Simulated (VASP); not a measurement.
# SrCd (Pm-3m) in VASP: further runs

The runs below take SrCd through single point, with LDA, r2SCAN.

Program: VASP 6.6.1. These are calculated values, not measurements. Logs are shortened: lines on timing, memory, paths and dates and some standing lists are left out, and cuts for length are marked.

## (1) The cell of the first run

The structure is cubic, space group Pm-3m (No. 221). The conventional cell has a = 3.904 Å, b = 3.904 Å, c = 3.904 Å, α = 90.00°, β = 90.00°, γ = 90.00°. Sr (site symmetry m-3m) has 8 Cd at 3.38 Å and 6 Sr at 3.90 Å within 4.4 Å. Cd (site symmetry m-3m) has 8 Sr at 3.38 Å and 6 Cd at 3.90 Å within 4.4 Å.

## (2) Single point, LDA

File INCAR:

```
SYSTEM = SrCd
  PREC = Accurate
  ENCUT = 520
  EDIFF = 1E-7
  ISMEAR = 1
  SIGMA = 0.15
  LREAL = .False.
  LASPH = .True.
  NELM = 60
  ALGO = Normal
  ISIF = 2
  LWAVE = .False.
  LCHARG = .True.
  LELF = .True.
  LVHAR = .True.
  NBANDS = 18
```

File KPOINTS:

```
regular mesh
0
Gamma
  10 10 10
  0 0 0
```

File POSCAR:

```
SrCd
1.0
    3.9036281680      0.0000000000      0.0000000000
    0.0000000000      3.9036281680      0.0000000000
    0.0000000000      0.0000000000      3.9036281680
Sr Cd
1 1
Direct
    0.5000000000      0.5000000000      0.5000000000
    0.0000000000      0.0000000000      0.0000000000
```

Potentials or basis: VASP PAW LDA potentials, release 64 (Sr_sv, Cd).

On the command line:

```
> cat potpaw_LDA.64/Sr_sv/POTCAR potpaw_LDA.64/Cd/POTCAR > POTCAR
> mpirun -np 1 vasp_std > vasp.out
```

OUTCAR:

```text
SYSTEM = SrCd
   PREC = Accurate
   ENCUT = 520
   EDIFF = 1E-7
   ISMEAR = 1
   LREAL = .False.
   LASPH = .True.
   NELM = 60
   ISIF = 2

 ion  position               nearest neighbor table
   1  0.500  0.500  0.500-   2 3.38   2 3.38   2 3.38   2 3.38   2 3.38   2 3.38   2 3.38   2 3.38

   2  0.000  0.000  0.000-   1 3.38   1 3.38   1 3.38   1 3.38   1 3.38   1 3.38   1 3.38   1 3.38

  LATTYP: Found a simple cubic cell.
 ALAT       =     3.9036281680

  Lattice vectors:

 A1 = (   3.9036281680,   0.0000000000,   0.0000000000)
 A2 = (   0.0000000000,   3.9036281680,   0.0000000000)
 A3 = (   0.0000000000,   0.0000000000,   3.9036281680)

Analysis of symmetry for initial positions (statically):
=====================================================================
 Subroutine PRICEL returns:
 Original cell was already a primitive cell.

 Routine SETGRP: Setting up the symmetry group for a
 simple cubic supercell.

 Subroutine GETGRP returns: Found 48 space group operations
 (whereof 48 operations were pure point group operations)
 out of a pool of 48 trial point group operations.

The static configuration has the point symmetry O_h .

Analysis of symmetry for dynamics (positions and initial velocities):
=====================================================================
 Subroutine PRICEL returns:
 Original cell was already a primitive cell.

 Routine SETGRP: Setting up the symmetry group for a
 simple cubic supercell.

 Subroutine GETGRP returns: Found 48 space group operations
 (whereof 48 operations were pure point group operations)
 out of a pool of 48 trial point group operations.

The dynamic configuration has the point symmetry O_h .

 Subroutine INISYM returns: Found 48 space group operations
 (whereof 48 operations are pure point group operations),
 and found     1 'primitive' translations

----------------------------------------------------------------------------------------

                                     Primitive cell

  volume of cell :      59.4847

  direct lattice vectors                    reciprocal lattice vectors
     3.903628168  0.000000000  0.000000000     0.256171940  0.000000000  0.000000000
     0.000000000  3.903628168  0.000000000     0.000000000  0.256171940  0.000000000
     0.000000000  0.000000000  3.903628168     0.000000000  0.000000000  0.256171940

  length of vectors
     3.903628168  3.903628168  3.903628168     0.256171940  0.256171940  0.256171940

  position of ions in fractional coordinates (direct lattice)
     0.500000000  0.500000000  0.500000000
     0.000000000  0.000000000  0.000000000

  ion indices of the primitive-cell ions
   primitive index   ion index
                 1           1
                 2           2

----------------------------------------------------------------------------------------

 KPOINTS: regular mesh

Automatic generation of k-mesh.
 Grid dimensions read from file:
 generate k-points for:   10   10   10

 Generating k-lattice:

  Cartesian coordinates                     Fractional coordinates (reciprocal lattice)
     0.025617194  0.000000000  0.000000000     0.100000000  0.000000000  0.000000000
     0.000000000  0.025617194  0.000000000     0.000000000  0.100000000  0.000000000
     0.000000000  0.000000000  0.025617194     0.000000000  0.000000000  0.100000000

  Length of vectors
     0.025617194  0.025617194  0.025617194

  Shift w.r.t. Gamma in fractional coordinates (k-lattice)
     0.000000000  0.000000000  0.000000000

 Subroutine IBZKPT returns following result:
 ===========================================

 Found     56 irreducible k-points:

 Following reciprocal coordinates:
            Coordinates               Weight
  0.000000  0.000000  0.000000      1.000000
  0.100000  0.000000  0.000000      6.000000
  0.200000  0.000000  0.000000      6.000000
  0.300000  0.000000  0.000000      6.000000
  0.400000  0.000000  0.000000      6.000000
  0.500000  0.000000  0.000000      3.000000
[... 16 lines left out ...]
  0.200000  0.100000  0.100000     24.000000
  0.300000  0.100000  0.100000     24.000000
 [... further k-points ...]
   k-points           NKPTS =     56   k-points in BZ     NKDIM =     56   number of bands    NBANDS=     18
   number of dos      NEDOS =    301   number of ions     NIONS =      2
   total plane-waves  NPLWV =  27000
   dimension x,y,z NGX =    30 NGY =   30 NGZ =   30
   dimension x,y,z NGXF=    60 NGYF=   60 NGZF=   60
   ions per type =               1   1
   NGX,Y,Z   is equivalent  to a cutoff of  12.78, 12.78, 12.78 a.u.
   NGXF,Y,Z  is equivalent  to a cutoff of  25.55, 25.55, 25.55 a.u.
 SYSTEM =  SrCd
   PREC   = accura    normal or accurate (medium, high low for compatibility)
   ISTART =      0    job   : 0-new  1-cont  2-samecut
   ICHARG =      2    charge: 1-file 2-atom 10-const
   ISPIN  =      1    spin polarized calculation?
   LNONCOLLINEAR =      F non collinear calculations
   LSORBIT =      F    spin-orbit coupling
   LASPH  =      T    aspherical Exc in radial PAW
   ENCUT  =  520.0 eV  38.22 Ry    6.18 a.u.   7.26  7.26  7.26*2*pi/ulx,y,z
   NELM   =     60;   NELMIN=  2; NELMDL= -5     # of ELM steps
   EDIFF  = 0.1E-06   stopping-criterion for ELM
   LREAL  =      F    real-space projection
   EDIFFG = 0.1E-05   stopping-criterion for IOM
   NSW    =      0    number of steps for IOM
   IBRION =     -1    ionic relax: 0-MD 1-quasi-New 2-CG
   NFREE  =      0    steps in history (QN), initial steepest desc. (CG)
   ISIF   =      2    stress and relaxation
   ISYM   =      2    0-nonsym 1-usesym 2-fastsym
   POTIM  = 0.5000    time-step for ionic-motion
   TEBEG  =    0.0;   TEEND  =   0.0 temperature during run
   PSTRESS=    0.0 pullay stress
   NELECT =      22.0000    total number of electrons
   NUPDOWN=      -1.0000    fix difference up-down
   EMIN   =  10.00;   EMAX   =-10.00  energy-range for DOS
   EFERMI =   0.00;   METHOD = LEGACY
   ISMEAR =     1;   SIGMA  =   0.15  broadening in eV -4-tet -1-fermi 0-gaus
   EFERMI_NEDOS =   21; number of points for ismear=-14 and -15
   IALGO  =     38    algorithm
   IMIX   =      4    mixing-type and parameters
     AMIX     =   0.40;   BMIX     =  1.00
     AMIX_MAG =   1.60;   BMIX_MAG =  1.00
  volume/ion in A,a.u.               =      29.74       200.71
  Fermi-wavevector in a.u.,A,eV,Ry     =   1.175116  2.220647 18.788242  1.380897
  Thomas-Fermi vector in A             =   2.311502
   LORBIT       =      0    0 simple, 1 ext, 2 COOP (PROOUT), +10 PAW based schemes
   GGA     = CA    functional components
   LHFCALC =     F    Hartree Fock is set to
   AEXX    =    0.0000 exact exchange contribution
   IVDW    =     0    specifies the selected vdW correction
   LEPSILON=     F    determine dielectric tensor
   LRPA    =     F    only Hartree local field effects (RPA)
 non-spin polarized calculation
 Methfessel and Paxton  Order N= 1 SIGMA  =   0.15
  energy-cutoff  :      520.00
  volume of cell :       59.48
 maximum number of plane-waves:      1628
 NGX is ok and might be reduce to    30
   NGX = 15   NGY = 15   NGZ = 15

 number of electron      22.0000008 magnetization

 Free energy of the ion-electron system (eV)
  ---------------------------------------------------
  ext. energy  EPLUGINS =         0.00000000
  ---------------------------------------------------
  free energy    TOTEN  =        -4.11727181 eV

  energy without entropy =       -4.11735792  energy(sigma->0) =       -4.11730051

 E-fermi :   2.4198     XC(G=0):  -9.7587

 val. band max:        2.3951947596   @ k =   0.5000   0.5000   0.1000
 cond. band min:       2.5132385694   @ k =   0.5000   0.5000   0.0000
 fundamental gap:      0.1180438098
 Fermi energy:         2.4198400124

 k-point     1 :       0.0000    0.0000    0.0000
  band No.  band energies     occupation
      1     -32.9911      2.00000
      2     -15.0262      2.00000
      3     -15.0262      2.00000
      4     -15.0262      2.00000
      5      -6.3058      2.00000
      6      -6.3058      2.00000
[... 10 lines left out ...]
     17       7.8949      0.00000
     18       7.8949      0.00000

 k-point     2 :       0.1000    0.0000    0.0000
  band No.  band energies     occupation
      1     -32.9894      2.00000
      2     -15.0570      2.00000
      3     -15.0241      2.00000
      4     -15.0241      2.00000
      5      -6.3023      2.00000
      6      -6.2852      2.00000
[... 10 lines left out ...]
     17       8.3809      0.00000
     18       8.3809      0.00000

 k-point     3 :       0.2000    0.0000    0.0000
  band No.  band energies     occupation
      1     -32.9850      2.00000
      2     -15.1362      2.00000
      3     -15.0186      2.00000
      4     -15.0186      2.00000
      5      -6.2932      2.00000
      6      -6.2316      2.00000
[... 10 lines left out ...]
     17       9.2403      0.00000
     18       9.2403      0.00000

 k-point     4 :       0.3000    0.0000    0.0000
  band No.  band energies     occupation
      1     -32.9796      2.00000
      2     -15.2316      2.00000
      3     -15.0118      2.00000
      4     -15.0118      2.00000
      5      -6.2819      2.00000
      6      -6.1657      2.00000
[... 10 lines left out ...]
     17      10.2105      0.00000
     18      10.2105      0.00000

 k-point     5 :       0.4000    0.0000    0.0000
  band No.  band energies     occupation
      1     -32.9751      2.00000
      2     -15.3070      2.00000
      3     -15.0063      2.00000
      4     -15.0063      2.00000
      5      -6.2728      2.00000
      6      -6.1449      2.00000
[... 10 lines left out ...]
     17      10.1433      0.00000
     18      11.2733      0.00000

 k-point     6 :       0.5000    0.0000    0.0000
  band No.  band energies     occupation
      1     -32.9734      2.00000
      2     -15.3354      2.00000
      3     -15.0042      2.00000
      4     -15.0042      2.00000
      5      -6.2693      2.00000
      6      -6.1479      2.00000
[... 10 lines left out ...]
     17       9.9331      0.00000
     18      10.9191      0.00000

 k-point     7 :       0.1000    0.1000    0.0000
  band No.  band energies     occupation
      1     -32.9878      2.00000
      2     -15.0580      2.00000
      3     -15.0510      2.00000
      4     -15.0219      2.00000
      5      -6.2908      2.00000
      6      -6.2732      2.00000
[... 10 lines left out ...]
     17       8.2874      0.00000
     18       8.8558      0.00000

 k-point     8 :       0.2000    0.1000    0.0000
  band No.  band energies     occupation
      1     -32.9834      2.00000
      2     -15.1332      2.00000
      3     -15.0477      2.00000
      4     -15.0162      2.00000
      5      -6.2795      2.00000
      6      -6.2231      2.00000
[... 10 lines left out ...]
     17       8.7540      0.00000
     18       9.6263      0.00000
[... 229 lines left out ...]
     17       8.9829      0.00000
     18       9.7510      0.00000

 k-point    20 :       0.5000    0.4000    0.0000
  band No.  band energies     occupation
      1     -32.9584      2.00000
      2     -15.2830      2.00000
      3     -15.2522      2.00000
      4     -14.9745      2.00000
      5      -6.2903      2.00000
      6      -6.2058      2.00000
[... 10 lines left out ...]
     17       9.2365      0.00000
     18       9.4182      0.00000

 k-point    21 :       0.5000    0.5000    0.0000
  band No.  band energies     occupation
      1     -32.9568      2.00000
      2     -15.2774      2.00000
      3     -15.2774      2.00000
      4     -14.9714      2.00000
      5      -6.3041      2.00000
      6      -6.2039      2.00000
[... 10 lines left out ...]
     17       9.1172      0.00000
     18       9.1718      0.00000

 k-point    22 :       0.1000    0.1000    0.1000
  band No.  band energies     occupation
      1     -32.9861      2.00000
      2     -15.0583      2.00000
      3     -15.0488      2.00000
      4     -15.0488      2.00000
      5      -6.2704      2.00000
      6      -6.2704      2.00000
[... 10 lines left out ...]
     17       8.3458      0.00000
     18       8.6538      0.00000

 k-point    23 :       0.2000    0.1000    0.1000
  band No.  band energies     occupation
      1     -32.9817      2.00000
      2     -15.1301      2.00000
      3     -15.0471      2.00000
      4     -15.0431      2.00000
      5      -6.2631      2.00000
      6      -6.2173      2.00000
[... 10 lines left out ...]
     17       9.0754      0.00000
     18       9.2935      0.00000

 k-point    24 :       0.3000    0.1000    0.1000
  band No.  band energies     occupation
      1     -32.9763      2.00000
      2     -15.2232      2.00000
      3     -15.0382      2.00000
      4     -15.0359      2.00000
      5      -6.2541      2.00000
      6      -6.1597      2.00000
[... 10 lines left out ...]
     17       9.5534      0.00000
     18      10.2495      0.00000

 [... further k-points ...]
[... 5 lines left out ...]
  --------------------------------------------------------------------------------------
  -------------------------------------------------------------------------------------
  Total        0.0421649      0.0421649      0.0421649     -0.0000000      0.0000000      0.0000000
  in kB        1.1356822      1.1356822      1.1356822     -0.0000000      0.0000000      0.0000000
  external PRESSURE =       1.1356822 kB  Pullay stress =       0.0000000 kB

 VOLUME and BASIS-vectors are now :
 -----------------------------------------------------------------------------
  energy-cutoff  :      520.00
  volume of cell :       59.48
      direct lattice vectors                 reciprocal lattice vectors
     3.903628168  0.000000000  0.000000000     0.256171940  0.000000000  0.000000000
     0.000000000  3.903628168  0.000000000     0.000000000  0.256171940  0.000000000
     0.000000000  0.000000000  3.903628168     0.000000000  0.000000000  0.256171940

 POSITION                                       TOTAL-FORCE (eV/Angst)
 -----------------------------------------------------------------------------------
      1.95181      1.95181      1.95181         0.000000      0.000000      0.000000
      0.00000      0.00000      0.00000         0.000000      0.000000      0.000000
 -----------------------------------------------------------------------------------
    total drift:                                0.000000      0.000000     -0.000000

  FREE ENERGIE OF THE ION-ELECTRON SYSTEM (eV)
  ---------------------------------------------------
  free  energy   TOTEN  =        -4.1172718082 eV

  energy  without entropy=       -4.1173579232  energy(sigma->0) =       -4.11730051
```

Wall time 72 s (1 thread of Oxide Virtual Turin-like, shared host); peak memory 0.16 GiB.

What came out:

```
Free energy            : -4.1173 eV
Pressure               : 0.1 GPa
Band gap on the k mesh : zero (band 11 reaches 3.75 eV, above the bottom of band 12 at 1.49 eV)
```

Levels at points of the mesh, in eV from the Fermi level:
| k point | band 9 | band 10 | band 11 | band 12 | band 13 | band 14 |
| --- | --- | --- | --- | --- | --- | --- |
| (0.00, 0.00, 0.00) | -8.54 | -6.06 | 1.33 | 1.33 | 4.28 | 4.28 |
| (0.50, 0.00, 0.00) | -8.51 | -3.62 | -2.52 | 1.70 | 2.27 | 2.27 |
| (0.50, 0.50, 0.00) | -8.38 | -3.27 | 0.09 | 0.09 | 1.21 | 4.02 |
| (0.50, 0.50, 0.50) | -8.38 | -0.93 | -0.93 | -0.93 | -0.67 | 5.12 |

## (3) Single point, r2SCAN

This run uses another cell than the first one, of 33.06 Å³/atom, 1.111 times its volume.

File POSCAR:

```
SrCd
1.0
    4.0436208977      0.0000000000      0.0000000000
    0.0000000000      4.0436208977      0.0000000000
    0.0000000000      0.0000000000      4.0436208977
Sr Cd
1 1
Direct
    0.5000000000      0.5000000000      0.5000000000
    0.0000000000      0.0000000000      0.0000000000
```

File INCAR.step1:

```
SYSTEM = SrCd
PREC = Accurate ; ENCUT = 520
ISMEAR = -1 ; SIGMA = 0.1
LREAL = .False. ; LASPH = .True.
NELM = 60 ; NBANDS = 18
GGA = PE ; ALGO = Normal
EDIFF = 1E-4 ; LWAVE = .True.
LCHARG = .False.
```

File INCAR.step2:

```
SYSTEM = SrCd
PREC = Accurate ; ENCUT = 520
EDIFF = 1E-6 ; ISMEAR = -1
SIGMA = 0.1 ; LREAL = .False.
LASPH = .True. ; NELM = 60
ALGO = Normal ; ISIF = 2
LWAVE = .False. ; LCHARG = .False.
METAGGA = R2SCAN ; LMIXTAU = .True.
NBANDS = 18 ; ISTART = 1
```

KPOINTS is that of step 2.

Potentials or basis: VASP PAW PBE potentials, release 64 (Sr_sv, Cd).

On the command line:

```
> cat potpaw_PBE.64/Sr_sv/POTCAR potpaw_PBE.64/Cd/POTCAR > POTCAR
> cp INCAR.step1 INCAR
> mpirun -np 1 vasp_std > vasp.out
> cp INCAR.step2 INCAR
> mpirun -np 1 vasp_std > vasp.out
```

Wall time 3.6 min (1 thread of Oxide Virtual Turin-like, shared host); peak memory 0.18 GiB.

The run converged. Its results:

| Property | Result |
| --- | --- |
| Free energy | -35.9242 eV |
| Pressure | 0.1 GPa |
| Band gap on the k mesh | zero (band 11 reaches 3.75 eV, above the bottom of band 12 at 1.35 eV) |

Levels at points of the mesh, in eV from the Fermi level:
| k point | band 9 | band 10 | band 11 | band 12 | band 13 | band 14 |
| --- | --- | --- | --- | --- | --- | --- |
| (0.00, 0.00, 0.00) | -8.84 | -5.99 | 1.62 | 1.62 | 4.15 | 4.15 |
| (0.50, 0.00, 0.00) | -8.82 | -3.81 | -2.38 | 2.11 | 2.48 | 2.48 |
| (0.50, 0.50, 0.00) | -8.71 | -3.21 | -0.10 | -0.10 | 1.46 | 4.15 |
| (0.50, 0.50, 0.50) | -8.70 | -0.78 | -0.78 | -0.78 | -0.74 | 4.90 |

Caveat: the PAW data sets were made with another functional, which shifts forces and pressure a little.
